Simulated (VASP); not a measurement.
## PrSF: a series over U

Wanted: how far the results for PrSF hang on the Hubbard correction. The start is a cell from a database of measured crystal structures.

Calculated with VASP 6.6.1; LDA, spin-polarised from a ferromagnetic start; plane waves and PAW (Pr, S, F), in the first sound run; inputs show where later runs differ.

Report form: the programs' logs are mostly left out.

**1. The structure**

It takes space group P4/nmm (No. 129, tetragonal). The conventional cell has a = 3.963 Å, b = 3.963 Å, c = 6.927 Å, α = 90.00°, β = 90.00°, γ = 90.00°. Pr has 4 F at 2.54 Å and 5 S at 2.90 to 2.92 Å nearest. S has 5 Pr at 2.90 to 2.92 Å nearest. F has 4 Pr at 2.54 Å nearest. Farther neighbours and most contacts between anions are not listed.

Coordinates:

```xyz
6
Lattice="3.9627 0.0000 0.0000 0.0000 3.9627 0.0000 0.0000 0.0000 6.9273" Properties=species:S:1:pos:R:3 pbc="T T T"
Pr    0.0000    1.9813    5.3319
Pr    1.9813    0.0000    1.5954
S     0.0000    1.9813    2.4273
S     1.9813    0.0000    4.5000
F     1.9813    1.9813    0.0000
F     0.0000    0.0000    0.0000
```

**2. Series over U, start order fm, U 0**

U penalises partly filled orbitals; repeating the run over U shows how far moments and gap depend on it.

Contents of INCAR:

```
SYSTEM = PrSF
PREC = Accurate
ENCUT = 480
EDIFF = 1E-06
NELM = 150
ISMEAR = 0
SIGMA = 0.05
LREAL = .FALSE.
ALGO = Normal
GGA = CA
NBANDS = 37
ISPIN = 2
MAGMOM = 2 2 0 0 0 0
LASPH = .TRUE.
LMAXMIX = 6
AMIX = 0.2
BMIX = 1E-04
AMIX_MAG = 0.8
BMIX_MAG = 1E-04
LORBIT = 11
LWAVE = .FALSE.
LCHARG = .FALSE.
KPAR = 2
NEDOS = 1200
```

Contents of POSCAR:

```
PrSF
1.0
    3.9627000000      0.0000000000      0.0000000000
    0.0000000000      3.9627000000      0.0000000000
    0.0000000000      0.0000000000      6.9273000000
Pr S F
2 2 2
Direct
    0.0000000000      0.5000000000      0.7696900000
    0.5000000000      0.0000000000      0.2303100000
    0.0000000000      0.5000000000      0.3504000000
    0.5000000000      0.0000000000      0.6496000000
    0.5000000000      0.5000000000      0.0000000000
    0.0000000000      0.0000000000      0.0000000000
```

Contents of KPOINTS:

```
Automatic mesh
0
Gamma
4 4 3
0 0 0
```

PAW data sets: Pr, S and F (PBE family, release 64).

The run is started by

```sh
$ mpirun -np 2 vasp_std
```

Run time: 36 s. Hardware: 2 MPI ranks of Intel Xeon 6975P-C (Granite Rapids), shared host; peak memory 0.44 GiB; 70 s of CPU time.

The magnetic state follows from one typed start and may not be the lowest. The k-mesh is coarse for a metal. Without U or exact exchange the f electrons of Pr come out too delocalised, which can shrink the cell and pin f bands at the Fermi level. The PAW data sets were made with PBE, a small mismatch for LDA.

This step gave:

```
electronic cycles                                 : 25
electrons                                         : 52
free energy (TOTEN)                               : -44.41 eV
energy at zero smearing                           : -44.39 eV
Fermi energy                                      : 5.992 eV
moment of the cell, from the last line of the log : 4 μB
labelled metallic, from the levels on this mesh   : yes
DOS at the Fermi level                            : 29.88 states/eV/cell
```

Spin moment in the PAW sphere by atom:

| atom | spin moment in the PAW sphere (μB) |
| --- | --- |
| Pr1 | 1.93 |
| Pr2 | 1.93 |
| S3 | -0.06 |
| S4 | -0.06 |
| F5 | -0.01 |
| F6 | -0.01 |

The density of states has structure finer than the step of the table below, so its rows give means over 1 eV, whole bins alone (the curve runs from -12.0 to 3.59 eV). Peaks (eV: height): total up -6.1: 8.51, -2.1: 7.17, 0.0: 29.1, 0.2: 32.2; total down -6.1: 8.80, -5.4: 6.46, 1.2: 30.2, 1.5: 29.6; Pr f up 0.0: 27.5, 0.2: 30.0; Pr f down 1.2: 28.1, 1.5: 27.5; S s up -11.9: 2.22, -11.6: 2.55, -11.5: 3.02.

Means over bins of 0.069 eV. The density of states by energy, zero at the Fermi level; means over each step; 7 of 10 lines; values in states/eV/cell:

| energy (eV) | total up | total down | Pr f up | Pr f down | S s up | S s down | S p up |
| --- | --- | --- | --- | --- | --- | --- | --- |
| -11 | 0.463 | 0.423 | 7.5e-4 | 5.9e-4 | 0.295 | 0.267 | 1.9e-4 |
| -10 | 0 | 0 | 0 | 0 | 0 | 0 | 0 |
| -9 | 0 | 0 | 0 | 0 | 0 | 0 | 0 |
| -8 | 0 | 0 | 0 | 0 | 0 | 0 | 0 |
| -7 | 1.57 | 1.44 | 0.00754 | 0.00533 | 0.00692 | 0.00625 | 0.0184 |
| -6 | 3.35 | 3.43 | 0.0248 | 0.0203 | 0.00956 | 0.00971 | 0.0285 |
| -5 | 1.08 | 1.13 | 0.0104 | 0.00849 | 7.3e-4 | 8.4e-4 | 0.00459 |
| -4 | 0.915 | 0.819 | 0.00991 | 0.00526 | 0.00295 | 0.00232 | 0.303 |
| -3 | 1.81 | 1.82 | 0.0508 | 0.0273 | 0.00481 | 0.00525 | 0.664 |
| -2 | 2.89 | 2.89 | 0.169 | 0.0825 | 0.00434 | 0.00453 | 1.16 |
| -1 | 0.393 | 0.468 | 0.0589 | 0.0304 | 5.2e-4 | 6.2e-4 | 0.161 |
| 0 | 12.9 | 0.0264 | 12.0 | 0.00652 | 0.00369 | 0 | 0.0960 |
| 1 | 0.131 | 10.2 | 0.109 | 9.35 | 1.3e-4 | 0.00256 | 0.0105 |
| 2 | 0 | 2.81 | 0 | 2.61 | 0 | 4.4e-4 | 0 |
| 3 | 0 | 0 | 0 | 0 | 0 | 0 | 0 |

Force by atom:

| atom | x (eV/Å) | y (eV/Å) | z (eV/Å) | size |
| --- | --- | --- | --- | --- |
| Pr1 | 0.000 | 0.000 | 0.121 | 0.121 |
| Pr2 | 0.000 | 0.000 | -0.121 | 0.121 |
| S3 | 0.000 | 0.000 | 0.056 | 0.056 |
| S4 | 0.000 | 0.000 | -0.056 | 0.056 |
| F5 | 0.000 | 0.000 | 0.000 | 0.000 |
| F6 | 0.000 | 0.000 | 0.000 | 0.000 |

The density of states holds every band computed, so its fall toward the upper end of the range is no gap.

Energy at zero smearing: -44.38699 eV.

**3. Series over U, start order AFM, U 0**

This step: LDA, spin-polarised from an antiferromagnetic start; plane waves and PAW (Pr, S, F) (VASP 6.6.1).

INCAR, as its differences from that of step 2:

```diff
@@ -12,3 +12,3 @@
 ISPIN = 2
-MAGMOM = 2 2 0 0 0 0
+MAGMOM = 2 -2 0 0 0 0
 LASPH = .TRUE.
```

POSCAR is that of step 2.

KPOINTS is that of step 2.

The run is started by

```sh
$ mpirun -np 2 vasp_std
```

It took 33 s on 2 MPI ranks; peak memory 0.43 GiB.

Numbers from this step:

| Item | Value |
| --- | --- |
| electronic cycles | 23 |
| free energy (TOTEN) | -44.38 eV |
| energy at zero smearing | -44.36 eV |
| Fermi energy | 6.006 eV |

Spin moment in the PAW sphere by atom:

| atom | spin moment in the PAW sphere (μB) |
| --- | --- |
| Pr1 | 1.93 |
| Pr2 | -1.93 |
| S3 | 0.03 |
| S4 | -0.03 |
| F5 | 0.00 |
| F6 | 0.00 |

Force by atom:

| atom | x (eV/Å) | y (eV/Å) | z (eV/Å) | size |
| --- | --- | --- | --- | --- |
| Pr1 | 0.000 | 0.000 | 0.147 | 0.147 |
| Pr2 | 0.000 | 0.000 | -0.147 | 0.147 |
| S3 | 0.000 | 0.000 | 0.043 | 0.043 |
| S4 | 0.000 | 0.000 | -0.043 | 0.043 |
| F5 | 0.000 | 0.000 | 0.000 | 0.000 |
| F6 | 0.000 | 0.000 | 0.000 | 0.000 |

Energy at zero smearing: -44.36368 eV.

The run ends at a pressure of -7.73 GPa, with forces up to 0.15 eV/Å.

**4. Series over U, start order fm, U 3**

This step: LDA, DFT+U (Pr f 3 eV), spin-polarised from a ferromagnetic start; plane waves and PAW (Pr, S, F) (VASP 6.6.1).

INCAR, as its differences from that of step 3:

```diff
@@ -12,3 +12,9 @@
 ISPIN = 2
-MAGMOM = 2 -2 0 0 0 0
+MAGMOM = 2 2 0 0 0 0
+LDAU = .TRUE.
+LDAUTYPE = 2
+LDAUL = 3 -1 -1
+LDAUU = 3 0 0
+LDAUJ = 0 0 0
+LDAUPRINT = 1
 LASPH = .TRUE.
```

POSCAR is that of step 3.

KPOINTS is that of step 3.

The run is started by

```sh
$ mpirun -np 2 vasp_std
```

Wall time 41 s (2 MPI ranks); peak memory 0.44 GiB.

The gap is read on the k-mesh alone, so it is an upper bound where the band edges lie off the mesh. DFT+U on an f shell has many metastable occupations, and no search among them was made.

A gap read on the k-mesh alone can miss the band edges.

Spin moment in the PAW sphere by atom:

| atom | spin moment in the PAW sphere (μB) |
| --- | --- |
| Pr1 | 1.93 |
| Pr2 | 1.93 |
| S3 | -0.03 |
| S4 | -0.03 |
| F5 | -0.01 |
| F6 | -0.01 |

Energy at zero smearing: -43.45198 eV.

**5. Series over U, start order AFM, U 3**

This step: LDA, DFT+U (Pr f 3 eV), spin-polarised from an antiferromagnetic start; plane waves and PAW (Pr, S, F) (VASP 6.6.1).

INCAR, as its differences from that of step 4:

```diff
@@ -12,3 +12,3 @@
 ISPIN = 2
-MAGMOM = 2 2 0 0 0 0
+MAGMOM = 2 -2 0 0 0 0
 LDAU = .TRUE.
```

POSCAR is that of step 4.

KPOINTS is that of step 4.

The run is started by

```sh
$ mpirun -np 2 vasp_std
```

Elapsed: 39 s, on 2 MPI ranks; peak memory 0.43 GiB; 75 s of CPU time.

Energy at zero smearing: -43.45288 eV.

The run ends at a pressure of -6.29 GPa, with forces up to 0.23 eV/Å.

**6. Series over U, start order fm, U 4**

This step: LDA, DFT+U (Pr f 4 eV), spin-polarised from a ferromagnetic start; plane waves and PAW (Pr, S, F) (VASP 6.6.1).

INCAR, as its differences from that of step 5:

```diff
@@ -12,8 +12,8 @@
 ISPIN = 2
-MAGMOM = 2 -2 0 0 0 0
+MAGMOM = 2 2 0 0 0 0
 LDAU = .TRUE.
-LDAUTYPE = 2
+LDAUTYPE = 4
 LDAUL = 3 -1 -1
-LDAUU = 3 0 0
-LDAUJ = 0 0 0
+LDAUU = 4 0 0
+LDAUJ = 0.5 0 0
 LDAUPRINT = 1
```

POSCAR is that of step 5.

KPOINTS is that of step 5.

The run is started by

```sh
$ mpirun -np 2 vasp_std
```

Elapsed: 57 s, on 2 MPI ranks; peak memory 0.44 GiB.

Spin moment in the PAW sphere by atom:

| atom | spin moment in the PAW sphere (μB) |
| --- | --- |
| Pr1 | 1.95 |
| Pr2 | 1.95 |
| S3 | -0.01 |
| S4 | -0.01 |
| F5 | 0.00 |
| F6 | 0.00 |

Energy at zero smearing: -42.85354 eV.

The run ends at a pressure of -7.18 GPa, with forces up to 0.24 eV/Å.

**7. Series over U, start order AFM, U 4**

This step: LDA, DFT+U (Pr f 4 eV), spin-polarised from an antiferromagnetic start; plane waves and PAW (Pr, S, F) (VASP 6.6.1).

INCAR, as its differences from that of step 6:

```diff
@@ -12,3 +12,3 @@
 ISPIN = 2
-MAGMOM = 2 2 0 0 0 0
+MAGMOM = 2 -2 0 0 0 0
 LDAU = .TRUE.
```

POSCAR is that of step 6.

KPOINTS is that of step 6.

The run is started by

```sh
$ mpirun -np 2 vasp_std
```

It took 53 s on 2 MPI ranks; peak memory 0.43 GiB.

Energy at zero smearing: -42.85415 eV.

The run ends at a pressure of -7.20 GPa, with forces up to 0.24 eV/Å.

**8. Series over U, start order fm, U 5**

This step: LDA, DFT+U (Pr f 5 eV), spin-polarised from a ferromagnetic start; plane waves and PAW (Pr, S, F) (VASP 6.6.1).

INCAR, as its differences from that of step 7:

```diff
@@ -12,8 +12,8 @@
 ISPIN = 2
-MAGMOM = 2 -2 0 0 0 0
+MAGMOM = 2 2 0 0 0 0
 LDAU = .TRUE.
-LDAUTYPE = 4
+LDAUTYPE = 2
 LDAUL = 3 -1 -1
-LDAUU = 4 0 0
-LDAUJ = 0.5 0 0
+LDAUU = 5 0 0
+LDAUJ = 0 0 0
 LDAUPRINT = 1
```

POSCAR is that of step 7.

KPOINTS is that of step 7.

The run is started by

```sh
$ mpirun -np 2 vasp_std
```

It took 51 s on 2 MPI ranks; peak memory 0.43 GiB; 88 s of CPU time.

Spin moment in the PAW sphere by atom:

| atom | spin moment in the PAW sphere (μB) |
| --- | --- |
| Pr1 | 1.93 |
| Pr2 | 1.93 |
| S3 | -0.02 |
| S4 | -0.02 |
| F5 | -0.01 |
| F6 | -0.01 |

Energy at zero smearing: -43.08575 eV.

The run ends at a pressure of -5.83 GPa, with forces up to 0.23 eV/Å.

**9. Series over U, start order AFM, U 5**

This step: LDA, DFT+U (Pr f 5 eV), spin-polarised from an antiferromagnetic start; plane waves and PAW (Pr, S, F) (VASP 6.6.1).

INCAR, as its differences from that of step 8:

```diff
@@ -12,3 +12,3 @@
 ISPIN = 2
-MAGMOM = 2 2 0 0 0 0
+MAGMOM = 2 -2 0 0 0 0
 LDAU = .TRUE.
```

POSCAR is that of step 8.

KPOINTS is that of step 8.

The run is started by

```sh
$ mpirun -np 2 vasp_std
```

It took 64 s on 2 MPI ranks; peak memory 0.46 GiB.

Energy at zero smearing: -43.08622 eV.

The run ends at a pressure of -5.83 GPa, with forces up to 0.23 eV/Å.

**10. Series over U, start order fm, U 6**

This step: LDA, DFT+U (Pr f 6 eV), spin-polarised from a ferromagnetic start; plane waves and PAW (Pr, S, F) (VASP 6.6.1).

INCAR, as its differences from that of step 9:

```diff
@@ -12,3 +12,3 @@
 ISPIN = 2
-MAGMOM = 2 -2 0 0 0 0
+MAGMOM = 2 2 0 0 0 0
 LDAU = .TRUE.
@@ -16,3 +16,3 @@
 LDAUL = 3 -1 -1
-LDAUU = 5 0 0
+LDAUU = 6 0 0
 LDAUJ = 0 0 0
```

POSCAR is that of step 9.

KPOINTS is that of step 9.

The run is started by

```sh
$ mpirun -np 2 vasp_std
```

Wall time 89 s (2 MPI ranks); peak memory 0.46 GiB.

Spin moment in the PAW sphere by atom:

| atom | spin moment in the PAW sphere (μB) |
| --- | --- |
| Pr1 | 1.93 |
| Pr2 | 1.93 |
| S3 | -0.02 |
| S4 | -0.02 |
| F5 | -0.01 |
| F6 | -0.01 |

Energy at zero smearing: -42.93507 eV.

The run ends at a pressure of -5.60 GPa, with forces up to 0.23 eV/Å.

**11. Series over U, start order AFM, U 6**

This step: LDA, DFT+U (Pr f 6 eV), spin-polarised from an antiferromagnetic start; plane waves and PAW (Pr, S, F) (VASP 6.6.1).

INCAR, as its differences from that of step 10:

```diff
@@ -12,3 +12,3 @@
 ISPIN = 2
-MAGMOM = 2 2 0 0 0 0
+MAGMOM = 2 -2 0 0 0 0
 LDAU = .TRUE.
```

POSCAR is that of step 10.

KPOINTS is that of step 10.

The run is started by

```sh
$ mpirun -np 2 vasp_std
```

Elapsed: 71 s, on 2 MPI ranks; peak memory 0.44 GiB.

Spin moment in the PAW sphere by atom:

| atom | spin moment in the PAW sphere (μB) |
| --- | --- |
| Pr1 | 1.93 |
| Pr2 | -1.93 |
| S3 | 0.01 |
| S4 | -0.01 |
| F5 | 0.00 |
| F6 | 0.00 |

Energy at zero smearing: -42.93541 eV.

The run ends at a pressure of -5.59 GPa, with forces up to 0.23 eV/Å.

**12. Summary**

This step: DFT+U series, LDA; plane waves and PAW (VASP 6.6.1).

No new run; the numbers come from the runs before.

Energies at different U are not comparable. U series, by row:

| U (eV) | J (eV) | LDAUTYPE | start | energy (eV/atom) | mean moment (μB) | gap on the mesh (eV) | pressure (GPa) |
| --- | --- | --- | --- | --- | --- | --- | --- |
| 0 | 0 | - | fm | -7.398 | 1.929 | 0 | -7.928 |
| 0 | 0 | - | afm | -7.394 | 1.928 | 0 | -7.735 |
| 3 | 0 | 2 | fm | -7.242 | 1.928 | 1.151 | -6.269 |
| 3 | 0 | 2 | afm | -7.242 | 1.93 | 1.275 | -6.287 |
| 4 | 0.5 | 4 | fm | -7.142 | 1.953 | 1.281 | -7.179 |
| 4 | 0.5 | 4 | afm | -7.142 | 1.953 | 1.299 | -7.197 |
| 5 | 0 | 2 | fm | -7.181 | 1.929 | 1.133 | -5.827 |
| 5 | 0 | 2 | afm | -7.181 | 1.93 | 1.257 | -5.832 |
| 6 | 0 | 2 | fm | -7.156 | 1.931 | 1.119 | -5.598 |
| 6 | 0 | 2 | afm | -7.156 | 1.932 | 1.24 | -5.591 |

**13. Results**

```yaml
u_0_ev_j_0_ev_fm_start: mean size of the moments 1.93 μB
u_0_ev_j_0_ev_afm_start: mean size of the moments 1.93 μB
u_3_ev_j_0_ev_fm_start: mean size of the moments 1.93 μB
u_3_ev_j_0_ev_afm_start: mean size of the moments 1.93 μB
u_4_ev_j_0p5_ev_fm_start: mean size of the moments 1.95 μB
u_4_ev_j_0p5_ev_afm_start: mean size of the moments 1.95 μB
u_5_ev_j_0_ev_fm_start: mean size of the moments 1.93 μB
u_5_ev_j_0_ev_afm_start: mean size of the moments 1.93 μB
u_6_ev_j_0_ev_fm_start: mean size of the moments 1.93 μB
u_6_ev_j_0_ev_afm_start: mean size of the moments 1.93 μB
```

What this shows: For the ferromagnetic start without J, from U = 0 to 6 eV the mean moment goes from 1.93 to 1.93 μB, the gap on the mesh from 0.00 to 1.12 eV, and the pressure goes from -7.9 to -5.6 GPa. A jump between neighbouring rows can also mean that the runs ended in different spin or orbital states. U acts inside the PAW spheres, so the same number means something else in a code with other projectors.

[Lines on the potential files, build, host, timing and source positions are cut from VASP's logs without a mark.]

[Logs are printed without paths, hosts, clocks, repeated set-up lines and the standing remarks that a program may print on its own settings, such as how far it seeks lower states.]

[Hosts, paths, dates, database ids (printed as entryN), source tags and the programs' standing remarks are cut or masked in the printed files.]

[In band tables of VASP the shares of atoms and orbitals are scaled to a sum of 1 inside the atoms' spheres.]

[Runs that stopped without an error message from VASP are left out.]
